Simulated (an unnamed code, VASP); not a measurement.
## Cross-check of HfO2 between VASP and the unnamed code

Aim: how closely do two programs agree when they are given the same cell, functional and k mesh? The cell is taken from a series of runs on this material, whose earlier steps may have relaxed, scaled, displaced or heated it; both programs get it as it stands.

Main program and level: unnamed code; plane waves, with VASP 6.6.1 beside it; PBE and LDA.

### Step 1. Set-up

The structure is orthorhombic, space group Pca2_1 (No. 29). Conventional cell: a = 5.219 Å, b = 5.005 Å, c = 5.033 Å, α = 90.00°, β = 90.00°, γ = 90.00°. Nearest to Hf lie 7 O at 2.02 to 2.23 Å. Nearest to O lie 3 Hf at 2.02 to 2.13 Å. Nearest to O lie 4 Hf at 2.11 to 2.23 Å. Farther neighbours and most contacts between anions are not listed.

### Step 2. The unnamed code: single point, PBE

The unnamed code runs on its default PAW (the set named soft_2) files.

A single point takes one fixed geometry, so differences don't come from the geometry; what else differs is listed under the comparison.

Input file input.yaml:

```yaml
crystal:
  lattice:
    - [5.21946336, 0.0, 0.0]
    - [0.0, 5.00476369, 0.0]
    - [0.0, 0.0, 5.03268505]
  atoms:
    - { symbol: Hf, position: [0.966994, 0.73252082, 0.74144035] }
    - { symbol: Hf, position: [0.533006, 0.73252082, 0.24144035] }
    - { symbol: Hf, position: [0.466994, 0.26747918, 0.74144035] }
    - { symbol: Hf, position: [0.033006, 0.26747918, 0.24144035] }
    - { symbol: O, position: [0.63212745, 0.9286454, 0.87926726] }
    - { symbol: O, position: [0.86787255, 0.9286454, 0.37926726] }
    - { symbol: O, position: [0.23394852, 0.53988305, 0.49229239] }
    - { symbol: O, position: [0.26605148, 0.53988305, 0.99229239] }
    - { symbol: O, position: [0.76605148, 0.46011695, 0.99229239] }
    - { symbol: O, position: [0.73394852, 0.46011695, 0.49229239] }
    - { symbol: O, position: [0.13212745, 0.0713546, 0.87926726] }
    - { symbol: O, position: [0.36787255, 0.0713546, 0.37926726] }
kpoints:
  mp_grid: { grid: [5, 5, 5] }
scf:
  occupations: { method: fixed }
hamiltonian:
  xc: pbe
  pseudopotentials: { kind: paw }
output:
  optics:
    e_range: [0, 14]
    de: 0.05
    sigma: 0.1
    nscf_kmesh: { grid: [4, 4, 4] }
    bands: { spectra_wanted_up_to: 14 }
```

Launch:

```
dft run input.yaml --threads 4 --pin off --max-ram 8192MiB --backend cpu --events-out ev --progress --plain --runs-dir out
```

Numbers of over 12 decimals in the logs are rounded to 6 here.

The program printed:

```text
Engine: dft, x86_64-unknown-linux-gnu
Pseudopotentials: kind: paw
Pseudopotential: Hf, paw, valence charge 26, recommended cutoff 420 eV (normal), Hf.paw
Pseudopotential: O, paw, valence charge 6, recommended cutoff 420 eV (normal), O.paw
Functional definition: PBE
  parameter kappa = 0.804
  parameter beta = 0.066725
  exchange = pbe_x(kappa = kappa, mu = beta*pi^2/3)
  correlation = pbe_c(beta = beta)
Crystal: 12 atoms, lattice volume = 131.465 Å³
Basis set: ecut = 420 eV, 2577 PW (Γ)
Bands: 92, of which v1, the nominal top of the filled ones, is band 76 counted from 1 (75 counted from 0)
Symmetry: 4 space group operations
Space group: Pca21 (ITA 29), of the structure as read, at distance tolerance 5.1e-5 Å
k-points: 27 of 125 (time reversal used)
Non-local potential: Hf, projectors of the file, l = 0: 3, l = 1: 2, l = 2: 2, l = 3: 3
Non-local potential: O, projectors of the file, l = 0: 2, l = 1: 2, l = 2: 1
PAW form: soft (Blöchl's): semilocal exchange-correlation on the pseudo side does not see the compensation charge
PAW one-centre angular grid: Hf, 590 points (default); XC on 64 Gauss nodes
PAW one-centre angular grid: O, 110 points (default); XC on 64 Gauss nodes
Initial density: superposition of atomic densities (neutral atoms: chi_scale 0, normalization atom), corrected by the library's trained network
Initial wavefunctions: pseudopotential atomic-orbital guess
Functional: x = pbe(κ = 0.804, μ = 0.219515), c = pbe(β = 0.066725)
SCF iter   1: F=—  HF=-67446.244289 eV  |F-HF|=—  |Δ(HF+E_count)|=         —  Δρ=3.55e-3  dr2=1.16e-2  ethr=1.77e-3  ⟨swp⟩=4.1  Hψ=6897  notcnv=0  defer=271
preconditioner: auto → Resta (q_TF=auto, 2.795 Å⁻¹)  ε∞=5.5  [insulator: Δε(μ)=4.536 eV  Ē_g=18.277 eV  n_scr=52 (ndim 8)  ℏωp=38.9 eV  f_vac=0.038  ε∞_Penn≈5.5]
SCF iter   2: F=—  HF=-67446.244136 eV  |F-HF|=—  |Δ(HF+E_count)|=   1.53e-4  Δρ=1.69e-3  dr2=1.50e-3  ethr=7.65e-6  ⟨swp⟩=2.0  Hψ=4536  notcnv=0  defer=378
SCF iter   3: F=—  HF=-67446.244701 eV  |F-HF|=—  |Δ(HF+E_count)|=   5.65e-4  Δρ=7.85e-4  dr2=4.71e-4  ethr=9.89e-7  ⟨swp⟩=2.0  Hψ=2919  notcnv=0  defer=378
SCF iter   4: F=—  HF=-67446.244958 eV  |F-HF|=—  |Δ(HF+E_count)|=   2.58e-4  Δρ=1.39e-4  dr2=2.90e-5  ethr=3.10e-7  ⟨swp⟩=2.0  Hψ=3922  notcnv=0  defer=378
SCF iter   5: F=—  HF=-67446.244954 eV  |F-HF|=—  |Δ(HF+E_count)|=   4.84e-6  Δρ=8.53e-5  dr2=7.68e-6  ethr=1.91e-8  ⟨swp⟩=2.0  Hψ=4275  notcnv=0  defer=255
SCF iter   6: F=—  HF=-67446.244941 eV  |F-HF|=—  |Δ(HF+E_count)|=   1.23e-5  Δρ=3.51e-5  dr2=1.64e-6  ethr=5.05e-9  ⟨swp⟩=2.0  Hψ=3528  notcnv=0  defer=255
SCF iter   7: F=—  HF=-67446.244942 eV  |F-HF|=—  |Δ(HF+E_count)|=   4.41e-7  Δρ=1.09e-5  dr2=1.53e-7  ethr=1.08e-9  ⟨swp⟩=2.0  Hψ=3849  notcnv=0  defer=255
SCF iter   8: F=—  HF=-67446.244942 eV  |F-HF|=—  |Δ(HF+E_count)|=   8.09e-9  Δρ=3.17e-6  dr2=1.40e-8  ethr=1.01e-10  ⟨swp⟩=2.0  Hψ=4069  notcnv=0  defer=255
SCF iter   9: F=—  HF=-67446.244942 eV  |F-HF|=—  |Δ(HF+E_count)|=   1.12e-8  Δρ=6.23e-7  dr2=5.91e-10  ethr=9.19e-12  ⟨swp⟩=2.0  Hψ=3926  notcnv=0  defer=255
SCF iter  10: F=—  HF=-67446.244942 eV  |F-HF|=—  |Δ(HF+E_count)|=  4.37e-10  Δρ=2.04e-7  dr2=5.21e-11  ethr=1.00e-12  ⟨swp⟩=2.0  Hψ=3396  notcnv=0  defer=255
SCF iter  11: F=-67446.244942 eV  HF=-67446.244942 eV  |F-HF|=0.00e0  |Δ(HF+E_count)|=  2.91e-11  Δρ=6.79e-8  dr2=5.23e-12  ethr=1.00e-12  ⟨swp⟩=10.3  Hψ=9785  notcnv=0
SCF 1 converged in 11 iterations: F = -67446.244942 eV  dr2 = 5.23e-12
  greatest PAW one-centre occupation: 0.999 electrons in one spin orbital (limit 2), on the Hf atom at site 3 (counted from 0), in its partial waves of l = 0
NSCF: frozen V_eff on 27 k-points
output.optics: what the bands over the 125 summed would add to eps1, eps2 and the energy-loss function is held between a lower and an upper bound (9 Lanczos steps). eps1, eps2 and their loss function (loss_summed_bands) are given on every row as the summed bands alone make them. Along an axis, on a row where the two bounds hold the loss function to about 1 % of the greater of itself and 0.5 % of |1/eps|, its cell (loss_completed) is given, with the completed eps1 and eps2 that it is formed of (a cell that is left empty reads nan in the table and null in the record). The two bounds hold it so along every axis on all 281 rows up to 14.000 eV. [rest of the remark cut]
SCF converged after 11 iterations
Free energy (F): -67446.244942 eV
Harris-Foulkes:  -67446.244942 eV  (|F-HF|=0.00e0)
Internal energy: -67446.244942 eV  (E = F + TS)
E sigma→0 (E₀):  -67446.244942 eV
Fermi energy:    15.239693 eV
--- Per-component energies (eV) ---
  E_band       = 178.535796
  E_kinetic    = 3097.857289
  E_local      = -23356.259489  (includes V_loc(G=0)·N_el)
  E_nonlocal   = -4586.469882
  E_hartree    = 10717.973220
  E_xc         = -1793.916129
  E_vxc        = -1822.955207  (∫ρ·V_xc dr)
  E_paw        = -28975.855564  (= ΣΔE_a)
  E_vpaw       = 5410.396888  (= ΣTr[D̂ρ^β])
  E_aug_tail   = 0.019849  (compensation charges beyond the density's cutoff)
  E_ewald      = -22549.594236
  E_smearing   = -0.000000  (= −TS)
  E_closure    = -0.000000  (closes the sum)
  Σ components = -67446.244942   (vs F -67446.244942, Δ=0.00e0)
--- Band table (eV; the first three rows and the last of 27) ---
  k-point 0: bands = [... 72 lower, 14.5594, 15.0744, 15.1895, 15.2397, 20.2376, 20.4951, 20.6013, 21.0321, ... 12 higher]
  k-point 1: bands = [... 72 lower, 14.3295, 15.0118, 15.1192, 15.1412, 20.1111, 20.4903, 20.5186, 20.9786, ... 12 higher]
  k-point 2: bands = [... 72 lower, 14.7729, 14.9675, 15.0031, 15.0062, 19.9199, 20.0990, 20.5395, 20.7087, ... 12 higher]
  k-point 26: bands = [... 72 lower, 14.2323, 14.4590, 14.5084, 14.6790, 19.7796, 20.0631, 20.0879, 20.3694, ... 12 higher]
```

Wall time 94 s (4 threads of Intel Xeon Platinum 8375C at 2.90GHz (Ice Lake), shared host); peak memory 2.8 GiB.

Reading the cycles: dr2 is the Hartree energy of the density residual (eV), the measure of convergence; HF is the Harris–Foulkes estimate of the energy, which meets the free energy F at convergence.

### Step 3. VASP: single point, PBE

The same cell, functional and mesh now go to VASP, with its own data sets.

Lines of VASP's logs that name or quote its potential files are left out.

Input file INCAR:

```
SYSTEM = HfO2
PREC = Accurate
ENCUT = 520
EDIFF = 1E-06
NELM = 120
ISMEAR = 0
SIGMA = 0.01
LREAL = .FALSE.
ALGO = Normal
GGA = PE
NBANDS = 56
LASPH = .TRUE.
LORBIT = 11
LWAVE = .FALSE.
LCHARG = .FALSE.
ISIF = 2
GGA_COMPAT = .FALSE.
EFERMI = MIDGAP
KPAR = 2
```

Input file POSCAR:

```
HfO2
1.0
    5.2194633600      0.0000000000      0.0000000000
    0.0000000000      5.0047636900      0.0000000000
    0.0000000000      0.0000000000      5.0326850500
Hf O
4 8
Direct
    0.9669940000      0.7325208200      0.7414403500
    0.5330060000      0.7325208200      0.2414403500
    0.4669940000      0.2674791800      0.7414403500
    0.0330060000      0.2674791800      0.2414403500
    0.6321274500      0.9286454000      0.8792672600
    0.8678725500      0.9286454000      0.3792672600
    0.2339485200      0.5398830500      0.4922923900
    0.2660514800      0.5398830500      0.9922923900
    0.7660514800      0.4601169500      0.9922923900
    0.7339485200      0.4601169500      0.4922923900
    0.1321274500      0.0713546000      0.8792672600
    0.3678725500      0.0713546000      0.3792672600
```

Input file KPOINTS:

```
Automatic mesh
0
Gamma
5 5 5
0 0 0
```

The projector-augmented-wave data sets are Hf_pv and O (PBE family, release 64).

Launch:

```
mpirun -np 2 vasp_std
```

The program printed:

```text
[banner, memory and clock lines left out]
running    2 mpi-ranks, on    1 nodes
 distrk:  each k-point on    1 cores,    2 groups
 distr:  one band on    1 cores,    1 groups

 POSCAR found type information on POSCAR HfO
 POSCAR found :  2 types and      12 ions
 LDA part: xc-table for (Slater+PW92), standard interpolation
 POSCAR, INCAR and KPOINTS ok, starting setup
 FFT: planning ... GRIDC
 FFT: planning ... GRID_SOFT
 FFT: planning ... GRID
 WAVECAR not read
 entering main loop
       N       E                     dE             d eps       ncg     rms          rms(c)
DAV:   1     0.555431923917E+03    0.55543E+03   -0.50588E+04  3024   0.158E+03
DAV:   2    -0.110024310489E+03   -0.66546E+03   -0.64602E+03  3776   0.406E+02
DAV:   3    -0.143049714699E+03   -0.33025E+02   -0.32902E+02  3584   0.827E+01
DAV:   4    -0.143436975563E+03   -0.38726E+00   -0.38664E+00  3784   0.988E+00
DAV:   5    -0.143442509313E+03   -0.55337E-02   -0.55321E-02  3632   0.109E+00    0.108E+02
DAV:   6    -0.121911112969E+03    0.21531E+02   -0.10858E+02  3400   0.419E+01    0.904E+01
DAV:   7    -0.121702315417E+03    0.20880E+00   -0.54240E+00  3752   0.111E+01    0.533E+01
DAV:   8    -0.121701353470E+03    0.96195E-03   -0.48809E-01  3488   0.392E+00    0.117E+01
DAV:   9    -0.121662895106E+03    0.38458E-01   -0.17592E-01  3464   0.205E+00    0.426E+00
DAV:  10    -0.121661261301E+03    0.16338E-02   -0.13100E-02  3808   0.573E-01    0.450E-01
DAV:  11    -0.121661487385E+03   -0.22608E-03   -0.13363E-03  3672   0.191E-01    0.124E-01
DAV:  12    -0.121661528432E+03   -0.41047E-04   -0.11017E-04  3616   0.557E-02    0.141E-01
DAV:  13    -0.121661537285E+03   -0.88533E-05   -0.58801E-05  3672   0.337E-02    0.424E-02
DAV:  14    -0.121661537154E+03    0.13195E-06   -0.69813E-06  3680   0.152E-02
   1 F= -.12166154E+03 E0= -.12166154E+03  d E =0.000000E+00
```

OUTCAR, selected parts (step 3):

```text
ion  position               nearest neighbor table
   1  0.967  0.733  0.741-  11 2.02   7 2.11   5 2.12   9 2.13   6 2.13  10 2.22   8 2.23   2 3.39
                             2 3.39   4 3.44   4 3.44   3 3.50   3 3.50   4 3.69   4 3.69   3 3.74
   2  0.533  0.733  0.241-  12 2.02   8 2.11   6 2.12  10 2.13   5 2.13   9 2.22   7 2.23   1 3.39
                             1 3.39   3 3.44   3 3.44   4 3.50   4 3.50   3 3.69   3 3.69   4 3.74
   3  0.467  0.267  0.741-   5 2.02  10 2.11  11 2.12   8 2.13  12 2.13   7 2.22   9 2.23   4 3.39
                             4 3.39   2 3.44   2 3.44   1 3.50   1 3.50   2 3.69   2 3.69   1 3.74
   4  0.033  0.267  0.241-   6 2.02   9 2.11  12 2.12   7 2.13  11 2.13   8 2.22  10 2.23   3 3.39
                             3 3.39   1 3.44   1 3.44   2 3.50   2 3.50   1 3.69   1 3.69   2 3.74
   5  0.632  0.929  0.879-   3 2.02   1 2.12   2 2.13
   6  0.868  0.929  0.379-   4 2.02   2 2.12   1 2.13
   7  0.234  0.540  0.492-   1 2.11   4 2.13   3 2.22   2 2.23
   8  0.266  0.540  0.992-   2 2.11   3 2.13   4 2.22   1 2.23
   9  0.766  0.460  0.992-   4 2.11   1 2.13   2 2.22   3 2.23
  10  0.734  0.460  0.492-   3 2.11   2 2.13   1 2.22   4 2.23
  11  0.132  0.071  0.879-   1 2.02   3 2.12   4 2.13
  12  0.368  0.071  0.379-   2 2.02   4 2.12   3 2.13

  LATTYP: Found a simple orthorhombic cell.
 ALAT       =     5.0047636900
 B/A-ratio  =     1.0055789567
 C/A-ratio  =     1.0428990624

 Subroutine GETGRP returns: Found  4 space group operations
 (whereof  1 operations were pure point group operations)

The static configuration has the point symmetry C_1 .
 The point group associated with its full space group is C_2v.

 Found     27 irreducible k-points:

   k-points           NKPTS =     27   k-points in BZ     NKDIM =     27   number of bands    NBANDS=     56

   dimension x,y,z NGX =    40 NGY =   40 NGZ =   40
   dimension x,y,z NGXF=    80 NGYF=   80 NGZF=   80

   ENCUT  =  520.0 eV  38.22 Ry    6.18 a.u.   9.70  9.31  9.36*2*pi/ulx,y,z

   NELECT =      88.0000    total number of electrons

 k-points in reciprocal lattice and weights: Automatic mesh
   0.00000000  0.00000000  0.00000000       0.008
   0.20000000  0.00000000  0.00000000       0.016
   0.40000000  0.00000000  0.00000000       0.016
   0.00000000  0.20000000  0.00000000       0.016
   0.20000000  0.20000000  0.00000000       0.032
   0.40000000  0.20000000  0.00000000       0.032
   0.00000000  0.40000000  0.00000000       0.016
   0.20000000  0.40000000  0.00000000       0.032
   0.40000000  0.40000000  0.00000000       0.032
[...]
0.20000000  0.40000000  0.40000000       0.064
   0.40000000  0.40000000  0.40000000       0.064

 average (electrostatic) potential at core
       1 -37.2890       2 -37.2890       3 -37.2890       4 -37.2890       5 -69.6999
       6 -69.6999       7 -70.1365       8 -70.1365       9 -70.1365      10 -70.1365
      11 -69.6999      12 -69.6999

 E-fermi :   5.8502

 k-point     1 :       0.0000    0.0000    0.0000
  band No.  band energies     occupation
    ...
     40       2.6478      2.00000
     41       2.9182      2.00000
     42       3.4137      2.00000
     43       3.5316      2.00000
     44       3.6239      2.00000
     45       8.5784      0.00000
     46       8.8282      0.00000
     47       8.9377      0.00000
     48       9.3682      0.00000
     49       9.4759      0.00000
    ...

 k-point     2 :       0.2000    0.0000    0.0000
  band No.  band energies     occupation
    ...
     40       2.7876      2.00000
     41       2.9776      2.00000
     42       3.1557      2.00000
     43       3.3535      2.00000
     44       3.4286      2.00000
     45       8.6469      0.00000
     46       8.8358      0.00000
     47       9.0341      0.00000
     48       9.3252      0.00000
     49       9.4748      0.00000
    ...

 k-point     3 :       0.4000    0.0000    0.0000
  band No.  band energies     occupation
    ...
     40       2.9056      2.00000
     41       2.9074      2.00000
     42       3.0326      2.00000
     43       3.1843      2.00000
     44       3.2507      2.00000
     45       8.7858      0.00000
     46       8.8558      0.00000
     47       9.2146      0.00000
     48       9.3010      0.00000
     49       9.3014      0.00000
    ...

  Total        5.1990680      5.3542673      5.0726899      0.0000000      0.0000000      0.0000000
  in kB       63.3617118     65.2531454     61.8215245      0.0000000      0.0000000      0.0000000
  external PRESSURE =      63.4787939 kB  Pullay stress =       0.0000000 kB

  energy-cutoff  :      520.00
  volume of cell :      131.46
      direct lattice vectors                 reciprocal lattice vectors
     5.219463360  0.000000000  0.000000000     0.191590578  0.000000000  0.000000000
     0.000000000  5.004763690  0.000000000     0.000000000  0.199809634  0.000000000
     0.000000000  0.000000000  5.032685050     0.000000000  0.000000000  0.198701089

 POSITION                                       TOTAL-FORCE (eV/Angst)
 -----------------------------------------------------------------------------------
      5.04719      3.66609      3.73144         0.005808     -0.027445      0.046848
      2.78201      3.66609      1.21509        -0.005808     -0.027445      0.046848
      2.43746      1.33867      3.73144         0.005808      0.027445      0.046848
      0.17227      1.33867      1.21509        -0.005808      0.027445      0.046848
      3.29937      4.64765      4.42508        -0.005169     -0.025121      0.005899
      4.52983      4.64765      1.90873         0.005169     -0.025121      0.005899
      1.22109      2.70199      2.47755         0.021103      0.039969     -0.052747
      1.38865      2.70199      4.99390        -0.021103      0.039969     -0.052747
      3.99838      2.30278      4.99390        -0.021103     -0.039969     -0.052747
      3.83082      2.30278      2.47755         0.021103     -0.039969     -0.052747
      0.68963      0.35711      4.42508        -0.005169      0.025121      0.005899
      1.92010      0.35711      1.90873         0.005169      0.025121      0.005899
 -----------------------------------------------------------------------------------
    total drift:                                0.000000      0.000000     -0.001042

  FREE ENERGIE OF THE ION-ELECTRON SYSTEM (eV)
  ---------------------------------------------------
  free  energy   TOTEN  =      -121.6615371535 eV

  energy  without entropy=     -121.6615371535  energy(sigma->0) =     -121.66153715

 total charge
# of ion       s       p       d       tot
------------------------------------------
    1        0.317   6.636   1.481   8.434
    2        0.317   6.636   1.481   8.434
    3        0.317   6.636   1.481   8.434
    4        0.317   6.636   1.481   8.434
    5        1.562   3.553   0.000   5.115
    6        1.562   3.553   0.000   5.115
    7        1.560   3.567   0.000   5.128
    8        1.560   3.567   0.000   5.128
    9        1.560   3.567   0.000   5.128
   10        1.560   3.567   0.000   5.128
   11        1.562   3.553   0.000   5.115
   12        1.562   3.553   0.000   5.115
--------------------------------------------------
tot         13.757  55.028   5.925  74.710

[... 3 further parts left out ...]
```

The run ends at a pressure of 6.35 GPa, with forces up to 0.069 eV/Å.

### Step 4. Comparison

Known differences besides the potentials themselves: fixed occupations in the unnamed code, narrow Gaussian smearing in VASP; the data sets hold 152 valence electrons in the unnamed code (on its default PAW (the set named soft_2) files) and 88 in VASP; the cutoff is 420 eV in the unnamed code and 520 eV in VASP. Total energies have different zeros and are not compared.

Both answers:

| quantity | unnamed code | VASP | difference |
| --- | --- | --- | --- |
| gap on the k mesh (eV) | 4.498 | 4.453 | +0.045 |

A gap on the mesh is an upper bound, since the band edges may lie between its points; neither run holds spin-orbit coupling, which can move the band edges of a compound of Hf.

[end of part 1 of 2]

[Lines on the potential files, build, host, timing and source positions are cut from VASP's logs without a mark.]

[Logs are printed without paths, hosts, clocks, repeated set-up lines and the standing remarks that a program may print on its own settings, such as how far it seeks lower states.]

[Hosts, paths, dates, database ids (printed as entryN), source tags and the programs' standing remarks are cut or masked in the printed files.]

[VASP runs that did not converge can be left out without a line of their own.]
